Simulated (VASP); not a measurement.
# Ta2O5 (I4/mmm) in VASP: a series of runs, part 2 of 2

VASP 6.6.1. Earlier steps stand in the parts before.

**3. Single point, r2SCAN (19.35 Å³/atom)**

This run uses another cell than the first one, of 19.35 Å³/atom.

POSCAR

```
Ta2O5
1.0
   -2.6373629796      2.6373629796      4.8676131645
    2.6373629796     -2.6373629796      4.8676131645
    2.6373629796      2.6373629796     -4.8676131645
Ta O
2 5
Direct
    0.1960205652      0.1960205652      0.0000000000
    0.8039794348      0.8039794348      0.0000000000
    0.0000000000      0.0000000000      0.0000000000
    0.5000000000      0.0000000000      0.0000000000
    0.0000000000      0.5000000000      0.0000000000
    0.0000000000      0.0000000000      0.5000000000
    0.5000000000      0.5000000000      0.5000000000
```

INCAR.step1

```
SYSTEM = Ta2O5
PREC     = Accurate       ! precision mode
ENCUT    = 520            ! plane-wave cutoff, eV
ISMEAR   = 0              ! smearing method
SIGMA    = 0.02           ! smearing width, eV
LREAL    = .False.        ! projectors in reciprocal space
LASPH    = .True.         ! aspherical terms in the spheres
NELM     = 80             ! most SCF steps
NBANDS   = 35             ! bands
GGA      = PE             ! functional
ALGO     = Normal         ! electronic algorithm
EDIFF    = 1E-4           ! SCF threshold, eV
LWAVE    = .True.         ! write WAVECAR
LCHARG   = .False.        ! write CHGCAR
```

INCAR.step2

```
SYSTEM = Ta2O5
PREC     = Accurate       ! precision mode
ENCUT    = 520            ! plane-wave cutoff, eV
EDIFF    = 1E-7           ! SCF threshold, eV
ISMEAR   = 0              ! smearing method
SIGMA    = 0.02           ! smearing width, eV
LREAL    = .False.        ! projectors in reciprocal space
LASPH    = .True.         ! aspherical terms in the spheres
NELM     = 80             ! most SCF steps
ALGO     = Normal         ! electronic algorithm
ISIF     = 2              ! what is computed and relaxed
LWAVE    = .False.        ! write WAVECAR
LCHARG   = .False.        ! write CHGCAR
METAGGA  = R2SCAN         ! meta-GGA
LMIXTAU  = .True.       
NBANDS   = 35             ! bands
ISTART   = 1
```

KPOINTS

```
regular mesh
0
Gamma
  8 8 8
  0 0 0
```

Potentials or basis: VASP PAW PBE potentials, release 64 (Ta_pv, O).

Command:

```console
> cat potpaw_PBE.64/Ta_pv/POTCAR potpaw_PBE.64/O/POTCAR > POTCAR
> cp INCAR.step1 INCAR
> mpirun -np 1 vasp_std > vasp.out
> cp INCAR.step2 INCAR
> mpirun -np 1 vasp_std > vasp.out
```

OUTCAR:

```text
SYSTEM = Ta2O5
   PREC = Accurate
   ENCUT = 520
   EDIFF = 1E-7
   ISMEAR = 0
   LREAL = .False.
   LASPH = .True.
   NELM = 80
   ISIF = 2
   METAGGA = R2SCAN
   ISTART = 1

 ion  position               nearest neighbor table
   1  0.196  0.196  0.000-   3 1.91   4 1.94   5 1.94   7 1.94   6 1.94
   2  0.804  0.804  0.000-   3 1.91   4 1.94   5 1.94   6 1.94   7 1.94
   3  0.000  0.000  0.000-   1 1.91   2 1.91
   4  0.500  0.000  0.000-   1 1.94   2 1.94
   5  0.000  0.500  0.000-   1 1.94   2 1.94
   6  0.000  0.000  0.500-   1 1.94   2 1.94
   7  0.500  0.500  0.500-   2 1.94   1 1.94

  LATTYP: Found a body centered tetragonal cell.
 ALAT       =     5.2747259592
 C/A-ratio  =     1.8456364187

  Lattice vectors:

 A1 = (  -2.6373629796,   2.6373629796,   4.8676131645)
 A2 = (   2.6373629796,  -2.6373629796,   4.8676131645)
 A3 = (   2.6373629796,   2.6373629796,  -4.8676131645)

Analysis of symmetry for initial positions (statically):
=====================================================================
 Subroutine PRICEL returns:
 Original cell was already a primitive cell.

 Routine SETGRP: Setting up the symmetry group for a
 body centered tetragonal supercell.

 Subroutine GETGRP returns: Found 16 space group operations
 (whereof 16 operations were pure point group operations)
 out of a pool of 16 trial point group operations.

The static configuration has the point symmetry D_4h.

Analysis of symmetry for dynamics (positions and initial velocities):
=====================================================================
 Subroutine PRICEL returns:
 Original cell was already a primitive cell.

 Routine SETGRP: Setting up the symmetry group for a
 body centered tetragonal supercell.

 Subroutine GETGRP returns: Found 16 space group operations
 (whereof 16 operations were pure point group operations)
 out of a pool of 16 trial point group operations.

[... 127 lines left out ...]
   IALGO  =     38    algorithm
   IMIX   =      4    mixing-type and parameters
     AMIX     =   0.40;   BMIX     =  1.00
     AMIX_MAG =   1.60;   BMIX_MAG =  1.00
  volume/ion in A,a.u.               =      19.35       130.56
  Fermi-wavevector in a.u.,A,eV,Ry     =   1.189882  2.248551 19.263398  1.415820
  Thomas-Fermi vector in A             =   2.325980
   LORBIT       =      0    0 simple, 1 ext, 2 COOP (PROOUT), +10 PAW based schemes
   METAGGA = R2SCAN    functional components
   LHFCALC =     F    Hartree Fock is set to
   AEXX    =    0.0000 exact exchange contribution
   IVDW    =     0    specifies the selected vdW correction
   LEPSILON=     F    determine dielectric tensor
   LRPA    =     F    only Hartree local field effects (RPA)
 non-spin polarized calculation
 Gauss-broadening in eV      SIGMA  =   0.02
  energy-cutoff  :      520.00
  volume of cell :      135.43
 maximum number of plane-waves:      3670
 NGX is ok and might be reduce to    48
   NGX = 23   NGY = 23   NGZ = 23

 number of electron      52.0000001 magnetization

 Free energy of the ion-electron system (eV)
  ---------------------------------------------------
  ext. energy  EPLUGINS =         0.00000000
  ---------------------------------------------------
  free energy    TOTEN  =      -147.36355028 eV

  energy without entropy =     -147.36355028  energy(sigma->0) =     -147.36355028

 E-fermi :  -0.4643     XC(G=0):  -8.4749

 val. band max:       -0.5562545233   @ k =   0.0000   0.0000   0.0000
 cond. band min:       1.4752140538   @ k =   0.0000   0.0000   0.0000
 fundamental gap:      2.0314685771
 Fermi energy:        -0.4642511378

 k-point     1 :       0.0000    0.0000    0.0000
  band No.  band energies     occupation
      1     -37.1059      2.00000
      2     -37.0000      2.00000
      3     -36.8723      2.00000
      4     -36.8723      2.00000
      5     -36.7550      2.00000
      6     -36.7550      2.00000
[... 901 lines left out ...]
     34       5.4106      0.00000
     35       6.3554      0.00000

 [... further k-points ...]
[... 5 lines left out ...]
  --------------------------------------------------------------------------------------
  -------------------------------------------------------------------------------------
  Total       -2.7533855     -2.7533855     -3.0858772      0.0000000      0.0000000      0.0000000
  in kB      -32.5732989    -32.5732989    -36.5067657      0.0000000      0.0000000      0.0000000
  external PRESSURE =     -33.8844545 kB  Pullay stress =       0.0000000 kB

 VOLUME and BASIS-vectors are now :
 -----------------------------------------------------------------------------
  energy-cutoff  :      520.00
  volume of cell :      135.43
      direct lattice vectors                 reciprocal lattice vectors
    -2.637362980  2.637362980  4.867613164     0.000000000  0.189583309  0.102719748
     2.637362980 -2.637362980  4.867613164     0.189583309  0.000000000  0.102719748
     2.637362980  2.637362980 -4.867613164     0.189583309  0.189583309  0.000000000

 POSITION                                       TOTAL-FORCE (eV/Angst)
 -----------------------------------------------------------------------------------
      0.00000      0.00000      1.90830         0.000000     -0.000000      0.005326
      0.00000      0.00000      7.82692        -0.000000     -0.000000     -0.005326
      0.00000      0.00000      0.00000         0.000000      0.000000      0.000000
     -1.31868      1.31868      2.43381         0.000000      0.000000     -0.000000
      1.31868     -1.31868      2.43381         0.000000      0.000000      0.000000
      1.31868      1.31868     -2.43381         0.000000      0.000000     -0.000000
      1.31868      1.31868      2.43381         0.000000      0.000000      0.000000
 -----------------------------------------------------------------------------------
    total drift:                                0.000000      0.000000     -0.000000

  FREE ENERGIE OF THE ION-ELECTRON SYSTEM (eV)
  ---------------------------------------------------
  free  energy   TOTEN  =      -147.3635502785 eV

  energy  without entropy=     -147.3635502785  energy(sigma->0) =     -147.36355028
```

OUTCAR.step1:

```text
SYSTEM = Ta2O5
   PREC = Accurate
   ENCUT = 520
   ISMEAR = 0
   LREAL = .False.
   LASPH = .True.
[... 1154 lines left out ...]
      1.31868     -1.31868      2.43381         0.000000      0.000000     -0.000000
      1.31868      1.31868     -2.43381         0.000000      0.000000     -0.000000
      1.31868      1.31868      2.43381         0.000000      0.000000     -0.000000
 -----------------------------------------------------------------------------------
    total drift:                                0.000000      0.000000     -0.000000

  FREE ENERGIE OF THE ION-ELECTRON SYSTEM (eV)
  ---------------------------------------------------
  free  energy   TOTEN  =       -67.5535591307 eV

  energy  without entropy=      -67.5535591307  energy(sigma->0) =      -67.55355913
```

OSZICAR.step1:

```text
N       E                     dE             d eps       ncg     rms          rms(c)
DAV:   1     0.448210955970E+03    0.44821E+03   -0.27850E+04  4234   0.139E+03
DAV:   2    -0.516021034798E+02   -0.49981E+03   -0.48565E+03  5368   0.382E+02
DAV:   3    -0.830176938938E+02   -0.31416E+02   -0.31262E+02  4607   0.982E+01
DAV:   4    -0.834828515544E+02   -0.46516E+00   -0.46385E+00  5304   0.131E+01
DAV:   5    -0.834904339187E+02   -0.75824E-02   -0.75769E-02  4967   0.164E+00    0.499E+01
DAV:   6    -0.680655386290E+02    0.15425E+02   -0.72456E+01  4786   0.523E+01    0.179E+01
DAV:   7    -0.676913496230E+02    0.37419E+00   -0.42879E+00  4765   0.124E+01    0.130E+01
DAV:   8    -0.675703531299E+02    0.12100E+00   -0.62698E-01  5340   0.651E+00    0.320E+00
DAV:   9    -0.675513819388E+02    0.18971E-01   -0.52319E-02  4910   0.183E+00    0.518E-01
DAV:  10    -0.675531779577E+02   -0.17960E-02   -0.17018E-02  4583   0.792E-01    0.163E-01
DAV:  11    -0.675534502426E+02   -0.27228E-03   -0.11721E-03  4927   0.237E-01    0.682E-02
DAV:  12    -0.675535615986E+02   -0.11136E-03   -0.16480E-04  3412   0.911E-02    0.485E-02
DAV:  13    -0.675535591307E+02    0.24679E-05   -0.21698E-05  3312   0.431E-02
   1 F= -.67553559E+02 E0= -.67553559E+02  d E =-.435455E-24
```

Run time: 11 min. Hardware: 1 thread of Intel Xeon 6975P-C (Granite Rapids), shared host; peak memory 0.49 GiB.

What came out:

| Item | Value |
| --- | --- |
| Free energy | -147.3636 eV |
| Pressure | -3.4 GPa |
| Largest force | 0.005 eV/Å |
| Band gap on the k mesh | 2.03 eV |

Forces in eV/Å, atoms in the order of the input:
```
Ta   0.000  0.000  0.005
Ta   0.000  0.000 -0.005
O    0.000  0.000  0.000
O    0.000  0.000  0.000
O    0.000  0.000  0.000
O    0.000  0.000  0.000
O    0.000  0.000  0.000
```

Stress tensor (GPa, compression positive):
```
-3.26  0.00  0.00
 0.00 -3.26  0.00
 0.00  0.00 -3.65
```

Caveat: the pressure is far from zero, so the cell isn’t at rest at this level; the potentials were made for another functional, which shifts forces and pressure; spin-orbit coupling is left out, which moves the levels of the heavy elements. A k mesh can miss the band edges.

**4. Single point, r2SCAN (19.91 Å³/atom)**

This run uses another cell than the first one, of 19.91 Å³/atom.

POSCAR

```
Ta2O5
1.0
   -2.6533312612      2.6533312612      4.9492747248
    2.6533312612     -2.6533312612      4.9492747248
    2.6533312612      2.6533312612     -4.9492747248
Ta O
2 5
Direct
    0.1952432238      0.1952432238      0.0000000000
    0.8047567762      0.8047567762      0.0000000000
    0.0000000000      0.0000000000      0.0000000000
    0.5000000000      0.0000000000      0.0000000000
    0.0000000000      0.5000000000      0.0000000000
    0.0000000000      0.0000000000      0.5000000000
    0.5000000000      0.5000000000      0.5000000000
```

INCAR.step1

```
PREC = Accurate
ENCUT = 520
ISMEAR = 0
SIGMA = 0.02
LREAL = False
LASPH = True
NELM = 100
NBANDS = 35
GGA = PE
ALGO = Normal
EDIFF = 1E-4
LWAVE = True
LCHARG = False
```

INCAR.step2

```
PREC = Accurate
ENCUT = 520
EDIFF = 1E-6
ISMEAR = 0
SIGMA = 0.02
LREAL = False
LASPH = True
NELM = 100
ALGO = Normal
ISIF = 2
LWAVE = False
LCHARG = False
METAGGA = R2SCAN
LMIXTAU = True
NBANDS = 35
ISTART = 1
```

KPOINTS

```
Automatic mesh
0
Gamma
  8 8 8
```

Potentials or basis: VASP PAW PBE potentials, release 64 (Ta_pv, O).

Command:

```console
> cat potpaw_PBE.64/Ta_pv/POTCAR potpaw_PBE.64/O/POTCAR > POTCAR
> cp INCAR.step1 INCAR
> mpirun -np 1 vasp_std > vasp.out
> cp INCAR.step2 INCAR
> mpirun -np 1 vasp_std > vasp.out
```

OUTCAR:

```text
PREC = Accurate
   ENCUT = 520
   EDIFF = 1E-6
   ISMEAR = 0
   LREAL = False
   LASPH = True
   NELM = 100
   ISIF = 2
   METAGGA = R2SCAN
   ISTART = 1

 ion  position               nearest neighbor table
   1  0.195  0.195  0.000-   3 1.93   4 1.95   5 1.95   7 1.95   6 1.95
   2  0.805  0.805  0.000-   3 1.93   4 1.95   5 1.95   6 1.95   7 1.95
   3  0.000  0.000  0.000-   1 1.93   2 1.93
   4  0.500  0.000  0.000-   1 1.95   2 1.95
   5  0.000  0.500  0.000-   1 1.95   2 1.95
   6  0.000  0.000  0.500-   1 1.95   2 1.95
   7  0.500  0.500  0.500-   2 1.95   1 1.95

  LATTYP: Found a body centered tetragonal cell.
 ALAT       =     5.3066625224
 C/A-ratio  =     1.8653060012

  Lattice vectors:

 A1 = (  -2.6533312612,   2.6533312612,   4.9492747248)
 A2 = (   2.6533312612,  -2.6533312612,   4.9492747248)
 A3 = (   2.6533312612,   2.6533312612,  -4.9492747248)

Analysis of symmetry for initial positions (statically):
=====================================================================
 Subroutine PRICEL returns:
 Original cell was already a primitive cell.

 Routine SETGRP: Setting up the symmetry group for a
 body centered tetragonal supercell.

 Subroutine GETGRP returns: Found 16 space group operations
 (whereof 16 operations were pure point group operations)
 out of a pool of 16 trial point group operations.

The static configuration has the point symmetry D_4h.

Analysis of symmetry for dynamics (positions and initial velocities):
=====================================================================
 Subroutine PRICEL returns:
 Original cell was already a primitive cell.

 Routine SETGRP: Setting up the symmetry group for a
 body centered tetragonal supercell.

 Subroutine GETGRP returns: Found 16 space group operations
 (whereof 16 operations were pure point group operations)
 out of a pool of 16 trial point group operations.

[... 127 lines left out ...]
   IALGO  =     38    algorithm
   IMIX   =      4    mixing-type and parameters
     AMIX     =   0.40;   BMIX     =  1.00
     AMIX_MAG =   1.60;   BMIX_MAG =  1.00
  volume/ion in A,a.u.               =      19.91       134.36
  Fermi-wavevector in a.u.,A,eV,Ry     =   1.178549  2.227135 18.898201  1.388979
  Thomas-Fermi vector in A             =   2.314876
   LORBIT       =      0    0 simple, 1 ext, 2 COOP (PROOUT), +10 PAW based schemes
   METAGGA = R2SCAN    functional components
   LHFCALC =     F    Hartree Fock is set to
   AEXX    =    0.0000 exact exchange contribution
   IVDW    =     0    specifies the selected vdW correction
   LEPSILON=     F    determine dielectric tensor
   LRPA    =     F    only Hartree local field effects (RPA)
 non-spin polarized calculation
 Gauss-broadening in eV      SIGMA  =   0.02
  energy-cutoff  :      520.00
  volume of cell :      139.37
 maximum number of plane-waves:      3778
 NGX is ok and might be reduce to    48
   NGX = 23   NGY = 23   NGZ = 23

 number of electron      51.9999989 magnetization

 Free energy of the ion-electron system (eV)
  ---------------------------------------------------
  ext. energy  EPLUGINS =         0.00000000
  ---------------------------------------------------
  free energy    TOTEN  =      -147.23231189 eV

  energy without entropy =     -147.23231189  energy(sigma->0) =     -147.23231189

 E-fermi :  -0.5166     XC(G=0):  -8.3426

 val. band max:       -0.7151510801   @ k =   0.0000   0.0000   0.0000
 cond. band min:       1.2405051253   @ k =   0.0000   0.0000   0.0000
 fundamental gap:      1.9556562054
 Fermi energy:        -0.5166169415

 k-point     1 :       0.0000    0.0000    0.0000
  band No.  band energies     occupation
      1     -37.3541      2.00000
      2     -37.2639      2.00000
      3     -37.1351      2.00000
      4     -37.1351      2.00000
      5     -37.0306      2.00000
      6     -37.0306      2.00000
[... 901 lines left out ...]
     34       5.0823      0.00000
     35       6.0954      0.00000

 [... further k-points ...]
[... 5 lines left out ...]
  --------------------------------------------------------------------------------------
  -------------------------------------------------------------------------------------
  Total       -6.2423074     -6.2423074     -6.5649754      0.0000000     -0.0000000      0.0000000
  in kB      -71.7581504    -71.7581504    -75.4673647      0.0000000     -0.0000000      0.0000000
  external PRESSURE =     -72.9945552 kB  Pullay stress =       0.0000000 kB

 VOLUME and BASIS-vectors are now :
 -----------------------------------------------------------------------------
  energy-cutoff  :      520.00
  volume of cell :      139.37
      direct lattice vectors                 reciprocal lattice vectors
    -2.653331261  2.653331261  4.949274725     0.000000000  0.188442358  0.101024903
     2.653331261 -2.653331261  4.949274725     0.188442358  0.000000000  0.101024903
     2.653331261  2.653331261 -4.949274725     0.188442358  0.188442358  0.000000000

 POSITION                                       TOTAL-FORCE (eV/Angst)
 -----------------------------------------------------------------------------------
      0.00000      0.00000      1.93262        -0.000000     -0.000000     -0.010874
      0.00000      0.00000      7.96592        -0.000000     -0.000000      0.010874
      0.00000      0.00000      0.00000         0.000000      0.000000      0.000000
     -1.32667      1.32667      2.47464         0.000000      0.000000      0.000000
      1.32667     -1.32667      2.47464         0.000000      0.000000      0.000000
      1.32667      1.32667     -2.47464         0.000000      0.000000      0.000000
      1.32667      1.32667      2.47464         0.000000      0.000000      0.000000
 -----------------------------------------------------------------------------------
    total drift:                                0.000000      0.000000     -0.000000

  FREE ENERGIE OF THE ION-ELECTRON SYSTEM (eV)
  ---------------------------------------------------
  free  energy   TOTEN  =      -147.2323118901 eV

  energy  without entropy=     -147.2323118901  energy(sigma->0) =     -147.23231189
```

OSZICAR.step1:

```text
N       E                     dE             d eps       ncg     rms          rms(c)
DAV:   1     0.435549807093E+03    0.43555E+03   -0.27811E+04  4298   0.138E+03
DAV:   2    -0.522643117510E+02   -0.48781E+03   -0.47386E+03  5398   0.374E+02
DAV:   3    -0.831645430387E+02   -0.30900E+02   -0.30740E+02  4569   0.963E+01
DAV:   4    -0.836332552175E+02   -0.46871E+00   -0.46730E+00  5304   0.130E+01
DAV:   5    -0.836409048196E+02   -0.76496E-02   -0.76460E-02  4994   0.163E+00    0.474E+01
DAV:   6    -0.680732161806E+02    0.15568E+02   -0.74311E+01  4797   0.521E+01    0.169E+01
DAV:   7    -0.676441491731E+02    0.42907E+00   -0.47256E+00  4795   0.128E+01    0.125E+01
DAV:   8    -0.675189757454E+02    0.12517E+00   -0.72897E-01  5275   0.694E+00    0.328E+00
DAV:   9    -0.674924003462E+02    0.26575E-01   -0.67280E-02  4894   0.206E+00    0.517E-01
DAV:  10    -0.674936362824E+02   -0.12359E-02   -0.18160E-02  4792   0.809E-01    0.132E-01
DAV:  11    -0.674940000529E+02   -0.36377E-03   -0.11873E-03  4769   0.230E-01    0.721E-02
DAV:  12    -0.674941022002E+02   -0.10215E-03   -0.18274E-04  3546   0.921E-02    0.461E-02
DAV:  13    -0.674940998100E+02    0.23903E-05   -0.17224E-05  3224   0.373E-02
   1 F= -.67494100E+02 E0= -.67494100E+02  d E =-.129272E-14
```

Wall time 12 min (1 thread of Intel Xeon 6975P-C (Granite Rapids), shared host); peak memory 0.5 GiB.

What came out:

```yaml
Free_energy: -147.2323 eV
Pressure: -7.3 GPa
Largest_force: 0.011 eV/Å
Band_gap_on_the_k_mesh: 1.96 eV
```

Forces in eV/Å, atoms in the order of the input:
```
Ta   0.000  0.000 -0.011
Ta   0.000  0.000  0.011
O    0.000  0.000  0.000
O    0.000  0.000  0.000
O    0.000  0.000  0.000
O    0.000  0.000  0.000
O    0.000  0.000  0.000
```

Stress tensor (GPa, compression positive):
```
-7.18  0.00  0.00
 0.00 -7.18  0.00
 0.00  0.00 -7.55
```

Caveat: the pressure is far from zero, so the cell isn’t at rest at this level; the potentials were made for another functional, which shifts forces and pressure; spin-orbit coupling is left out, which moves the levels of the heavy elements.

**5. The runs side by side**

| cell | gap on the mesh (eV) | pressure (GPa) | largest force (eV/Å) |
| --- | --- | --- | --- |
| a = 6.048 Å, angles 128.6, 128.6, 75.7°, 7 atoms, atomic positions A | 2.12 | 1.0 | 0.02 |
| a = 6.132 Å, angles 129.1, 129.1, 74.9°, 7 atoms, atomic positions B | 2.03 | -3.4 | 0.01 |
| a = 6.211 Å, angles 129.4, 129.4, 74.3°, 7 atoms, atomic positions C | 1.96 | -7.3 | 0.01 |

Alike in all rows: task single point; level r2SCAN; potentials or basis VASP PAW PBE potentials, release 64 (Ta_pv, O); no spin polarisation; k mesh 8 × 8 × 8; cutoff (eV) 520; smearing gaussian 0.02 eV.

Caveats: spin-orbit coupling is left out, which moves the levels of the heavy elements; the pressure is far from zero, so the cell isn’t at rest at this level (at least some runs); the potentials were made for another functional, which shifts forces and pressure (at least some runs); the PAW data sets were made with another functional, which shifts forces and pressure a little (at least some runs).

Total energies depend on the potentials used, so only differences within one code and one set of settings carry meaning.
